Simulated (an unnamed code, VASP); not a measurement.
# MgAl2C2 (P-3m1): VASP beside the unnamed code, part 2 of 2

Wanted: the spread between two codes on one cell, functional and k mesh. The cell is taken from a series of runs on this material, whose earlier steps may have relaxed, scaled, displaced or heated it; both programs get it as it stands.

VASP 6.6.1 and the unnamed code.

So far. Step 2 (VASP: single point, HSE06): The run ends at a pressure of 5.91 GPa, with forces up to 0.14 eV/Å.

## Step 3: unnamed code: single point, HSE06

Level of this step: the unnamed code beside VASP: Kohn-Sham DFT, plane waves, HSE06 (unnamed code).

The unnamed code runs on its default PAW (the set named soft_2) files.

The same cell, functional, mesh and smearing now go to the unnamed code.

File input.yaml:

```yaml
crystal:
  lattice:
    - [6.69395778, -5.773502669859e-09, 0.0]
    - [-3.346978885, 5.797137482887, 0.0]
    - [0.0, 0.0, 5.70527644]
  atoms:
    - { symbol: Mg, position: [4.457620258851e-35, 7.221937317568e-35, -4.337548731816e-19] }
    - { symbol: Al, position: [0.3333333333333, 0.1666666666667, 0.3516157116796] }
    - { symbol: Al, position: [0.1666666666667, 0.3333333333333, 0.6483842883204] }
    - { symbol: C, position: [0.1666666666667, 0.3333333333333, 0.2801295911729] }
    - { symbol: C, position: [0.3333333333333, 0.1666666666667, 0.7198704088271] }
    - { symbol: Mg, position: [-2.775557561563e-17, 0.5, -4.337548731816e-19] }
    - { symbol: Al, position: [0.3333333333333, 0.6666666666667, 0.3516157116796] }
    - { symbol: Al, position: [0.1666666666667, 0.8333333333333, 0.6483842883204] }
    - { symbol: C, position: [0.1666666666667, 0.8333333333333, 0.2801295911729] }
    - { symbol: C, position: [0.3333333333333, 0.6666666666667, 0.7198704088271] }
    - { symbol: Mg, position: [0.5, -1.033975765691e-25, -4.337548731816e-19] }
    - { symbol: Al, position: [0.8333333333333, 0.1666666666667, 0.3516157116796] }
    - { symbol: Al, position: [0.6666666666667, 0.3333333333333, 0.6483842883204] }
    - { symbol: C, position: [0.6666666666667, 0.3333333333333, 0.2801295911729] }
    - { symbol: C, position: [0.8333333333333, 0.1666666666667, 0.7198704088271] }
    - { symbol: Mg, position: [0.5, 0.5, -4.337548731816e-19] }
    - { symbol: Al, position: [0.8333333333333, 0.6666666666667, 0.3516157116796] }
    - { symbol: Al, position: [0.6666666666667, 0.8333333333333, 0.6483842883204] }
    - { symbol: C, position: [0.6666666666667, 0.8333333333333, 0.2801295911729] }
    - { symbol: C, position: [0.8333333333333, 0.6666666666667, 0.7198704088271] }
basis:
  ecutwfc: 420.0
  ecutrho_ratio: 4
  xc_grid: 2
  fft_grid_basis: typed
  precision: f64
kpoints:
  mp_grid: { grid: [1, 1, 2] }
  band_path: { path: [VBM, CBM], npoints: 1 }
hamiltonian:
  xc: hse06
  pseudopotentials: { kind: paw }
scf:
  max_iter: 80
  occupations: { method: fermi_dirac, width: 0.01 }
output:
  forces: true
checkpoint:
  write: "../host.hyb.run"
  compress: false
  write_wavefunctions: true
  write_every: 100000
```

Launch:

```bash
$ dft run input.yaml --threads 4 --pin off --max-ram 9420MiB --backend cpu --events-out ev --progress --plain --runs-dir out
```

Numbers of over 12 decimals in the logs are rounded to 6 here.

Log:

```text
exact exchange: scf.exx.singularity resolves to wigner_seitz, which cuts the screened interaction at the faces of the exchange supercell's Wigner-Seitz cell, so that each pair interacts once, at the shortest of its separations (the periodic images that this leaves out come, for a point-like exchange hole, to about 0.161 eV on a filled level). The cut falls within the interaction's reach, and what an exchange supercel [...]
Engine: dft, aarch64-unknown-linux-gnu
Pseudopotentials: kind: paw
Pseudopotential: Mg, paw, valence charge 10, recommended cutoff 420 eV (normal), Mg.paw
Pseudopotential: Al, paw, valence charge 3, recommended cutoff 420 eV (normal), Al.paw
Pseudopotential: C, paw, valence charge 4, recommended cutoff 420 eV (normal), C.paw
Functional definition: HSE06
  parameter a = 0.25
  parameter omega = 0.11/bohr
  exchange = pbe_x - a*pbe_x_sr(omega) + a*exact_x_sr(omega)
  correlation = pbe_c
Crystal: 20 atoms, lattice volume = 221.398 Å³
Basis set: ecut = 420 eV, 4339 PW (Γ), exchange–correlation on 90×90×80 points (8 copies of the dense FFT grid, shifted against one another)
Bands: 68, of which v1, the nominal top of the filled ones, is band 48 counted from 1 (47 counted from 0)
Symmetry: 48 space group operations
Space group: P-3m1 (ITA 164), of the structure as read, at distance tolerance 6.0e-5 Å
k-points: 2
Non-local potential: Mg, projectors of the file, l = 0: 3, l = 1: 2, l = 2: 1
Non-local potential: Al, projectors of the file, l = 0: 2, l = 1: 2, l = 2: 1
Non-local potential: C, projectors of the file, l = 0: 2, l = 1: 2, l = 2: 1
PAW form: soft (Blöchl's): semilocal exchange-correlation on the pseudo side does not see the compensation charge
PAW frozen core: Mg, regenerated for the run's functional, and the local potential with it (the file was generated under x = pbe(κ = 0.804, μ = 0.219515), c = pbe(β = 0.066725))
PAW frozen core: Al, regenerated for the run's functional, and the local potential with it (the file was generated under x = pbe(κ = 0.804, μ = 0.219515), c = pbe(β = 0.066725))
PAW frozen core: C, regenerated for the run's functional, and the local potential with it (the file was generated under x = pbe(κ = 0.804, μ = 0.219515), c = pbe(β = 0.066725))
PAW one-centre angular grid: Mg, 110 points (default); XC on 96 Gauss nodes
PAW one-centre angular grid: Al, 110 points (default); XC on 64 Gauss nodes
PAW one-centre angular grid: C, 110 points (default); XC on 64 Gauss nodes
Initial density: superposition of atomic densities (neutral atoms: chi_scale 0, normalization atom), corrected by the library's trained network
Initial wavefunctions: pseudopotential atomic-orbital guess
Functional: x = pbe(κ = 0.804, μ = 0.219515), c = pbe(β = 0.066725), warm-up for x = pbe(κ = 0.804, μ = 0.219515) + 0.25 (exact − pbe) at short range (hse, ω = 0.207870 Å⁻¹), c = pbe(β = 0.066725); HSE06 as pw.x's `hse` composes it (authors' and Libxc's form: `xc: wpbeh`)
SCF iter   1: F=—  HF=-13996.919888 eV  |F-HF|=—  |Δ(HF+E_count)|=         —  Δρ=1.50e-2  dr2=6.08e-1  ethr=1.77e-3  ⟨swp⟩=11.5  Hψ=677  notcnv=0
preconditioner: auto → none  [insulator: Δε(μ)=2.203 eV  Ē_g=10.115 eV  σ=0.010 eV  W_gap=1.00  n_scr=46 (ndim 8)  ℏωp=20.0 eV  f_vac=0.000  D(μ)=0.00/eV (n_scr^D=0)]
iter 2 solved again at ethr=5.80e-5 eV; its pass at ethr=6.33e-4 eV (dr2=5.57e-2 eV) is discarded
SCF iter   2: F=—  HF=-13996.780072 eV  |F-HF|=—  |Δ(HF+E_count)|=   1.40e-1  Δρ=5.50e-3  dr2=5.44e-2  ethr=5.80e-5  ⟨swp⟩=10.5  Hψ=649  notcnv=0
SCF iter   3: F=—  HF=-13996.775241 eV  |F-HF|=—  |Δ(HF+E_count)|=   4.83e-3  Δρ=2.65e-3  dr2=1.21e-2  ethr=5.67e-5  ⟨swp⟩=4.0  Hψ=365  notcnv=0
SCF iter   4: F=—  HF=-13996.774300 eV  |F-HF|=—  |Δ(HF+E_count)|=   9.41e-4  Δρ=7.60e-4  dr2=1.42e-3  ethr=1.26e-5  ⟨swp⟩=4.0  Hψ=363  notcnv=0
SCF iter   5: F=-13996.774182 eV  HF=-13996.774180 eV  |F-HF|=2.07e-6  |Δ(HF+E_count)|=   1.20e-4  Δρ=7.37e-5  dr2=8.61e-6  ethr=1.48e-6  ⟨swp⟩=3.0  Hψ=318  notcnv=0
SCF 1 stopped early in 5 iterations: F = -13996.774182 eV  dr2 = 8.61e-6
  greatest PAW one-centre occupation: 1.000 electrons in one spin orbital (limit 2), on the Mg atom at site 15 (counted from 0), in its partial waves of l = 0
Initial density: handed on by an earlier stage of this run
Initial wavefunctions: those handed on with the density
Functional: x = pbe(κ = 0.804, μ = 0.219515) + 0.25 (exact − pbe) at short range (hse, ω = 0.207870 Å⁻¹), c = pbe(β = 0.066725); HSE06 as pw.x's `hse` composes it (authors' and Libxc's form: `xc: wpbeh`)
Exchange kernel: α = 0.2500, screened, ω = 0.2079 Å⁻¹, Wigner–Seitz truncation, v(0) = 707.7150 eV·Å³, q-mesh 1×1×2, nearest image of the exchange supercell L = 6.69 Å, pair-density grid 30×30×27, without the augmentation charges, whose exchange is taken in its separable form by FFT convolution over the k-point mesh (sized by the pseudopotential files, 40×40×40 at the most), smooth part of the exact exchange by density-matrix convolution
Frozen-core exchange: fock
SCF iter   1: F=—  HF=-14002.618563 eV  |F-HF|=—  |Δ(HF+E_count)|=         —  Δρ=5.39e-3  dr2=3.32e-2  ethr=8.97e-8  ⟨swp⟩=10.0  Hψ=807  notcnv=0
preconditioner: auto → none  [insulator: Δε(μ)=2.974 eV  Ē_g=11.619 eV  σ=0.010 eV  W_gap=1.00  n_scr=46 (ndim 8)  ℏωp=20.0 eV  f_vac=0.000  D(μ)=0.00/eV (n_scr^D=0)]
SCF iter   2: F=—  HF=-14002.603277 eV  |F-HF|=—  |Δ(HF+E_count)|=   1.53e-2  Δρ=2.15e-3  dr2=8.40e-3  ethr=8.97e-8  ⟨swp⟩=5.0  Hψ=509  notcnv=0
SCF iter   3: F=—  HF=-14002.600665 eV  |F-HF|=—  |Δ(HF+E_count)|=   2.61e-3  Δρ=4.21e-4  dr2=2.57e-3  ethr=8.97e-8  ⟨swp⟩=5.0  Hψ=469  notcnv=0
SCF iter   4: F=—  HF=-14002.623243 eV  |F-HF|=—  |Δ(HF+E_count)|=   2.26e-2  Δρ=4.95e-4  dr2=4.82e-4  ethr=8.97e-8  ⟨swp⟩=5.0  Hψ=532  notcnv=0
SCF iter   5: F=—  HF=-14002.623079 eV  |F-HF|=—  |Δ(HF+E_count)|=   1.64e-4  Δρ=5.23e-5  dr2=4.53e-5  ethr=8.97e-8  ⟨swp⟩=4.0  Hψ=340  notcnv=0
SCF iter   6: F=—  HF=-14002.623401 eV  |F-HF|=—  |Δ(HF+E_count)|=   3.22e-4  Δρ=9.10e-5  dr2=3.12e-5  ethr=3.44e-9  ⟨swp⟩=5.0  Hψ=456  notcnv=0
SCF iter   7: F=-14002.623392 eV  HF=-14002.623391 eV  |F-HF|=1.14e-7  |Δ(HF+E_count)|=   9.88e-6  Δρ=7.14e-6  dr2=1.35e-6  ethr=3.44e-9  ⟨swp⟩=4.0  Hψ=343  notcnv=0
SCF 2 stopped early in 7 iterations: F = -14002.623392 eV  dr2 = 1.35e-6
  Residual-converged pass: ⟨swp⟩=3.0  Hψ=285  notcnv=0  max |occ|·‖R‖ = 6.0e-6 eV (tolerance 6.7e-6 eV)  dr2=1.35e-6  dr2_onsite=1.45e-8  max |Δocc| = 0.0e0
hybrid outer 1: dexx = +2.525e-2 eV, tail = 1.02e-4 eV
Exchange kernel: α = 0.2500, screened, ω = 0.2079 Å⁻¹, Wigner–Seitz truncation, v(0) = 707.7150 eV·Å³, q-mesh 1×1×2, nearest image of the exchange supercell L = 6.69 Å, pair-density grid 30×30×27, without the augmentation charges, whose exchange is taken in its separable form by FFT convolution over the k-point mesh (sized by the pseudopotential files, 40×40×40 at the most), smooth part of the exact exchange by density-matrix convolution
Frozen-core exchange: fock
SCF iter   1: F=—  HF=-14002.623270 eV  |F-HF|=—  |Δ(HF+E_count)|=         —  Δρ=2.79e-5  dr2=1.11e-6  ethr=5.29e-7  ⟨swp⟩=3.0  Hψ=280  notcnv=0
preconditioner: auto → none  [insulator: Δε(μ)=2.998 eV  Ē_g=11.628 eV  σ=0.010 eV  W_gap=1.00  n_scr=46 (ndim 8)  ℏωp=20.0 eV  f_vac=0.000  D(μ)=0.00/eV (n_scr^D=0)]
SCF iter   2: F=—  HF=-14002.623271 eV  |F-HF|=—  |Δ(HF+E_count)|=   3.14e-7  Δρ=9.87e-6  dr2=1.11e-7  ethr=1.09e-9  ⟨swp⟩=4.0  Hψ=381  notcnv=0
SCF iter   3: F=—  HF=-14002.623271 eV  |F-HF|=—  |Δ(HF+E_count)|=   4.13e-7  Δρ=3.47e-6  dr2=2.73e-8  ethr=6.50e-11  ⟨swp⟩=4.0  Hψ=391  notcnv=0
SCF iter   4: F=—  HF=-14002.623271 eV  |F-HF|=—  |Δ(HF+E_count)|=   6.84e-9  Δρ=6.67e-7  dr2=5.30e-9  ethr=2.55e-11  ⟨swp⟩=3.0  Hψ=304  notcnv=0
SCF iter   5: F=-14002.623271 eV  HF=-14002.623271 eV  |F-HF|=4.91e-10  |Δ(HF+E_count)|=   2.75e-8  Δρ=4.31e-7  dr2=6.79e-10  ethr=2.19e-12 (applied; sched 1.00e-12)  ⟨swp⟩=3.5  Hψ=267  notcnv=0
SCF 3 converged in 5 iterations: F = -14002.623271 eV  dr2 = 6.79e-10
  Residual-converged pass: ⟨swp⟩=3.0  Hψ=236  notcnv=0  max |occ|·‖R‖ = 1.3e-6 eV (tolerance 1.4e-6 eV)  dr2=6.91e-10  dr2_onsite=1.10e-10  max |Δocc| = 0.0e0
hybrid outer 2: dexx = +4.539e-7 eV, tail = 4.14e-8 eV, Δε = 2.65e-3 eV (about 9.62e-5 eV left of the loop's levels), ΔF = 2.02e-3 eV/Å (tail 3.67e-4)
NSCF: frozen V_eff on 34 k-points
NSCF: frozen V_eff on 34 k-points
[...]
hybrid SCF converged: 2 outer / 12 inner (+5 warm-up), last move |dexx| = 4.54e-7 eV, tail = 4.14e-8 eV
Stability not checked: this state was not tested for a lower state beside it, because the functional holds exact exchange (a hybrid, or Hartree-Fock), whose exchange loop this test does not read (fock_operator; see scf.lower_state_search)
Free energy (F): -14002.623271 eV
Frozen-core exchange: fock
Harris-Foulkes:  -14002.623271 eV  (|F-HF|=4.91e-10)
Internal energy: -14002.623271 eV  (E = F + TS)
E sigma→0 (E₀):  -14002.623271 eV
Fermi energy:    9.855185 eV
--- Per-component energies (eV) ---
  E_band       = -1261.418634
  E_kinetic    = 1264.207054
  E_local      = -7214.594432  (includes V_loc(G=0)·N_el)
  E_nonlocal   = 660.133497
  E_hartree    = 2657.538233
  E_xc         = -684.787834
  E_vxc        = -717.222854  (∫ρ·V_xc dr)
  E_exx        = -310.473088  (= α·E_x^exact, valence–valence)
  E_paw        = -5552.295144  (= ΣΔE_a)
  E_vpaw       = 51.927198  (= ΣTr[D̂ρ^β])
  E_aug_tail   = 0.000017  (compensation charges beyond the density's cutoff)
  E_ewald      = -4821.715520
  E_core_change = -0.636055  (= ΣΔE_core)
  E_smearing   = -0.000000  (= −TS)
  E_closure    = 0.000001  (closes the sum)
  Σ components = -14002.623271   (vs F -14002.623271, Δ=-1.82e-12)
--- Forces (eV/Å), atoms counted from 1 ---
  atom   1  Mg    -0.00000000     0.00000000     0.00000000
  atom   2  Al    -0.00000000     0.00000000     0.03079114
  atom   3  Al     0.00000000     0.00000000    -0.03079114
  atom   4  C      0.00000000    -0.00000000    -0.13627234
  atom   5  C      0.00000000     0.00000000     0.13627234
  atom   6  Mg     0.00000000     0.00000000     0.00000000
  atom   7  Al     0.00000000    -0.00000000     0.03079114
  atom   8  Al     0.00000000    -0.00000000    -0.03079114
  atom   9  C     -0.00000000    -0.00000000    -0.13627234
  atom  10  C      0.00000000     0.00000000     0.13627234
  atom  11  Mg    -0.00000000     0.00000000     0.00000000
  atom  12  Al    -0.00000000    -0.00000000     0.03079114
  atom  13  Al     0.00000000     0.00000000    -0.03079114
  atom  14  C     -0.00000000    -0.00000000    -0.13627234
  atom  15  C      0.00000000     0.00000000     0.13627234
  atom  16  Mg    -0.00000000    -0.00000000     0.00000000
  atom  17  Al    -0.00000000    -0.00000000     0.03079114
  atom  18  Al     0.00000000     0.00000000    -0.03079114
  atom  19  C     -0.00000000    -0.00000000    -0.13627234
  atom  20  C      0.00000000     0.00000000     0.13627234
  max |Σ_I F_I| component: 7.42e-24 eV/Å
--- Band table (eV) ---
  k-point 0: bands = [... 44 lower, 7.3928, 8.2290, 8.2290, 8.3626, 11.3610, 11.3610, 11.3610, 13.3044, ... 9 higher]
  k-point 1: bands = [... 44 lower, 7.3039, 7.3039, 8.0063, 8.0063, 11.3747, 11.3747, 11.3747, 13.0640, ... 9 higher]
  guard bands above this table: 7 of the run's 68 bands. The solve was not asked for them (output.publish_guard_bands: true or output.eigenvalues: true publishes all)
```

Elapsed: 17 min, on 4 threads of Arm Neoverse V1, shared host; peak memory 2.1 GiB.

The column dr2 measures how far the density is from self-consistency, as an energy; F and HF (Harris–Foulkes) agree once it is small.

## Step 4: Comparison

Known differences besides the potentials themselves: exact exchange at q = 0 is treated differently, which shows on coarse meshes; VASP keeps PBE cores, the unnamed code makes them for the functional; the data sets hold 96 valence electrons in the unnamed code (on its default PAW (the set named soft_2) files) and 64 in VASP; the cutoff is 420 eV in the unnamed code and 520 eV in VASP; VASP takes a coarser grid for exact exchange (PRECFOCK = Fast). Total energies have different zeros and are not compared.

The two programs side by side:

| quantity | unnamed code | VASP | difference |
| --- | --- | --- | --- |
| gap on the k mesh (eV) | 2.998 | 3.045 | -0.047 |

Forces on 10 of the 20 atoms, those with the largest forces and the largest differences (eV/Å; atoms numbered as in POSCAR):

| atom | unnamed code x, y, z | VASP x, y, z |
| --- | --- | --- |
| Al6 | 0.000, 0.000, -0.031 | 0.000, 0.000, -0.010 |
| Al7 | 0.000, 0.000, 0.031 | 0.000, 0.000, 0.010 |
| Al8 | 0.000, 0.000, -0.031 | 0.000, 0.000, -0.010 |
| C13 | 0.000, 0.000, -0.136 | 0.000, 0.000, -0.136 |
| C14 | 0.000, 0.000, 0.136 | 0.000, 0.000, 0.136 |
| C16 | 0.000, 0.000, 0.136 | 0.000, 0.000, 0.136 |
| C17 | 0.000, 0.000, -0.136 | 0.000, 0.000, -0.136 |
| C18 | 0.000, 0.000, 0.136 | 0.000, 0.000, 0.136 |
| C19 | 0.000, 0.000, -0.136 | 0.000, 0.000, -0.136 |
| C20 | 0.000, 0.000, 0.136 | 0.000, 0.000, 0.136 |

The forces differ by 7.6 meV/Å r.m.s., which is 15.1 % of the r.m.s. force of 0.050 eV/Å (both taken over all components). A gap on the mesh is an upper bound, since the band edges may lie between its points.

## Step 5: Results

```
r.m.s. force difference (single point, HSE06)         : 7.6 meV/Å
difference in gap on the k mesh (single point, HSE06) : -0.047 eV
```

The r.m.s. force difference is 7.6 meV/Å (single point, HSE06), within the 12 meV/Å picked in this series as the mark of a large difference. The data sets hold unlike numbers of valence electrons (96 in the unnamed code and 64 in VASP), so part of the differences may come from the potentials. Such differences can come from data sets, numerical settings and the points named under the comparisons, not from the functional's error against experiment.

[Lines on the potential files, build, host, timing and source positions are cut from VASP's logs without a mark.]

[Logs are printed without paths, hosts, clocks, repeated set-up lines and the standing remarks that a program may print on its own settings, such as how far it seeks lower states.]

[Hosts, paths, dates, database ids (printed as entryN), source tags and the programs' standing remarks are cut or masked in the printed files.]

[VASP runs that did not converge can be left out without a line of their own.]
